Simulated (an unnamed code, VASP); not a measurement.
# Cross-check of BeTe between VASP and the unnamed code, part 2 of 2

Wanted: the spread between two codes on one cell, functional and k mesh. The cell is taken from a series of VASP runs on this material, whose earlier steps may have relaxed, scaled or displaced it; both programs get it as it stands.

VASP 6.6.1 and the unnamed code.

So far: The starting structure; the unnamed code: relaxation of cell and atoms, PBEsol; VASP: relaxation of cell and atoms, PBEsol.

### Step 4. Side by side

Known differences besides the potentials themselves: both relaxations stop at a tolerance, which leaves soft axes loose, and VASP keeps its plane-wave basis; the data sets hold 18 valence electrons in the unnamed code (default PAW (the set named soft_2) files) and 8 in VASP; the cutoff is 420 eV in the unnamed code and 450 eV in VASP; the unnamed code makes its cores anew for this functional, VASP keeps those of its PBE data sets; VASP leaves aspherical gradient terms in its spheres out (LASPH is not set), the unnamed code keeps them; the unnamed code adds a Pulay correction to the stress that steers its cell, VASP none. Total energies have different zeros and are not compared.

Compared:

```
                                         quantity  unnamed  VASP  difference
                                      volume (Å³)   44.05  44.22     -0.40 %
edge a after relaxation, in the typed setting (Å)   3.964  3.969     -0.13 %
```

The walks stopped with 0.00 GPa left in the unnamed code and 0.02 GPa in VASP; each walk ends within a tolerance, so the volume difference is uncertain by about these residues over the bulk modulus, most in soft cells.

### Step 5. The unnamed code: relaxation of cell and atoms, PBEsol with D3(BJ)

The relaxed volume is the usual yardstick between codes: its relative difference is about their pressure difference at one cell divided by the bulk modulus. The cell compared in this pair holds 42.63 Å³, against 44.22 Å³ for the pair before.

The cell is taken from a series of VASP runs on this material, whose earlier steps may have relaxed, scaled or displaced it; both programs get it as it stands.

input.yaml

```yaml
crystal:
  lattice:
    - [0.0, 2.7725967989, 2.7725967989]
    - [2.7725967989, 0.0, 2.7725967989]
    - [2.7725967989, 2.7725967989, 0.0]
  atoms:
    - { symbol: Te, position: [0.25, 0.25, 0.25] }
    - { symbol: Be, position: [0.0, 0.0, 0.0] }
hamiltonian:
  xc: pbesol
  pseudopotentials: { kind: paw }
  dispersion: d3bj
kpoints:
  mp_grid: { grid: [6, 6, 6] }
scf:
  occupations: { method: gaussian, width: 0.03 }
relax:
  f_tol: 0.01
  max_steps: 60
  cell: { stress_tol: 0.05 }
output:
  forces: true
  stress: true
```

Started as:

```sh
$ dft run input.yaml --threads 4 --pin off --max-ram 9216MiB --backend cpu --events-out ev --progress --plain --runs-dir out
```

Numbers of over 12 decimals in the logs are rounded to 6 here.

The log of the run:

```text
[...]
Crystal: 2 atoms, lattice volume = 42.628 Å³
Basis set: ecut = 420 eV, 869 PW (Γ), exchange–correlation on 54×54×54 points (8 copies of the dense FFT grid, shifted against one another)
Bands: 13, of which v1, the nominal top of the filled ones, is band 9 counted from 1 (8 counted from 0)
Symmetry: 24 space group operations
[...]
k-points: 16 of 216 (time reversal used)
[...]
-0.000000      -0.000891       0.000000
       -0.000000       0.000000      -0.000891
  P = ⅓ Tr σ = -0.0009 GPa (-0.009 kbar)
--- Relaxed structure (3 steps of the walk, 3 accepted, 1 SCFs on fresh bases) ---
[...]
cell:  # Å, volume = 42.4463 Å³
    - [0, 2.768662, 2.768662]
    - [2.768662, 0, 2.768662]
    - [2.768662, 2.768662, 0]
  atoms:
    - { symbol: Te, position: [0.250000, 0.250000, 0.250000] }
    - { symbol: Be, position: [0, 0, 0] }
[key lines of the parts left out:]
SCF converged after 4 iterations
Free energy (F): -6993.184184 eV
Fermi energy:    8.884583 eV
```

Run time: 0.86 s. Hardware: 4 threads of Intel Xeon 6975P-C (Granite Rapids), shared host; peak memory 0.38 GiB; 2.4 s of CPU time.

### Step 6. VASP: relaxation of cell and atoms, PBEsol with D3(BJ)

The same cell, functional, mesh and smearing now go to VASP, with its own data sets and cutoff.

INCAR

```
SYSTEM = BeTe
PREC = Accurate
ENCUT = 450
EDIFF = 1E-06
NELM = 100
ISMEAR = 0
SIGMA = 0.03
LREAL = .FALSE.
ALGO = Normal
GGA = PS
IVDW = 12
NBANDS = 10
LORBIT = 11
LWAVE = .FALSE.
LCHARG = .FALSE.
KPAR = 2
IBRION = 2
NSW = 50
ISIF = 3
EDIFFG = -0.004
```

POSCAR

```
BeTe
1.0
    0.0000000000      2.7725967989      2.7725967989
    2.7725967989      0.0000000000      2.7725967989
    2.7725967989      2.7725967989      0.0000000000
Te Be
1 1
Direct
    0.2500000000      0.2500000000      0.2500000000
    0.0000000000      0.0000000000      0.0000000000
```

KPOINTS

```
Automatic mesh
0
Gamma
6 6 6
0 0 0
```

Potentials, in the order of the species: Te and Be (PBE family, release 64).

Started as:

```sh
$ mpirun -np 2 vasp_std
```

The log of the run:

```text
[banner, memory and clock lines left out]
running    2 mpi-ranks, on    1 nodes
[...]
[... a notice as in an earlier step ...]

 LDA part: xc-table for (Slater+PW92), standard interpolation
 POSCAR, INCAR and KPOINTS ok, starting setup
[...]
entering main loop
       N       E                     dE             d eps       ncg     rms          rms(c)
DAV:   1     0.154124453633E+02    0.15412E+02   -0.29565E+03   320   0.562E+02
DAV:   2    -0.755063069351E+01   -0.22963E+02   -0.21780E+02   436   0.909E+01
DAV:   3    -0.836307079965E+01   -0.81244E+00   -0.81155E+00   430   0.184E+01
DAV:   4    -0.836867926017E+01   -0.56085E-02   -0.56080E-02   394   0.172E+00
[...]
DAV:   9    -0.819681818446E+01   -0.10585E-03   -0.20853E-04   380   0.968E-02    0.278E-02
DAV:  10    -0.819683319930E+01   -0.15015E-04   -0.33289E-05   378   0.293E-02    0.123E-02
DAV:  11    -0.819683370115E+01   -0.50186E-06   -0.90984E-07   378   0.645E-03
   1 F= -.88306793E+01 E0= -.88306793E+01  d E =-.883068E+01
[...]
reached required accuracy - stopping structural energy minimisation
```

Parts of OUTCAR (step 6):

```text
 Edisp (eV)   -0.63385

  Total       0.00593     0.00593     0.00593     0.00000     0.00000    -0.00000
  in kB       0.22276     0.22276     0.22276     0.00000     0.00000    -0.00000
  external pressure =        0.22 kB  Pullay stress =        0.00 kB

 POSITION                                       TOTAL-FORCE (eV/Angst)
 -----------------------------------------------------------------------------------
      1.38630      1.38630      1.38630         0.000000      0.000000      0.000000
      0.00000      0.00000      0.00000        -0.000000     -0.000000     -0.000000
 -----------------------------------------------------------------------------------
    total drift:                                0.000000      0.000000      0.000000

  FREE ENERGIE OF THE ION-ELECTRON SYSTEM (eV)
  ---------------------------------------------------
  free  energy   TOTEN  =        -8.8306792568 eV

  energy  without entropy=       -8.8306792568  energy(sigma->0) =       -8.83067926

[... 2 parts as in an earlier step ...]

[... 2 further parts left out ...]
[key lines of the parts left out:]
E-fermi :   5.6798
```

### Step 7. Side by side

The two programs side by side:

| quantity | unnamed code | VASP | difference |
| --- | --- | --- | --- |
| volume (Å³) | 42.45 | 42.63 | -0.43 % |
| edge a after relaxation, in the typed setting (Å) | 3.916 | 3.921 | -0.14 % |

The walks stopped with 0.00 GPa left in the unnamed code and 0.02 GPa in VASP; each walk ends within a tolerance, so the volume difference is uncertain by about these residues over the bulk modulus, most in soft cells.

### Step 8. Summary of results

* difference in volume (relaxation of cell and atoms, PBEsol): -0.40 %
* difference in volume (relaxation of cell and atoms, PBEsol with D3(BJ)): -0.43 %

The difference in volume is -0.43 % (relaxation of cell and atoms, PBEsol with D3(BJ)), within the 1.2 % picked in this series as the mark of a large difference, as far as the stopping tolerances let one tell. Such differences can come from data sets, numerical settings and the points named under the comparisons, not from the functional's error against experiment.

[Lines on the potential files, build, host, timing and source positions are cut from VASP's logs without a mark.]

[Logs are printed without paths, hosts, clocks, repeated set-up lines and the standing remarks that a program may print on its own settings, such as how far it seeks lower states.]

[Hosts, paths, dates, database ids (printed as entryN), source tags and the programs' standing remarks are cut or masked in the printed files.]
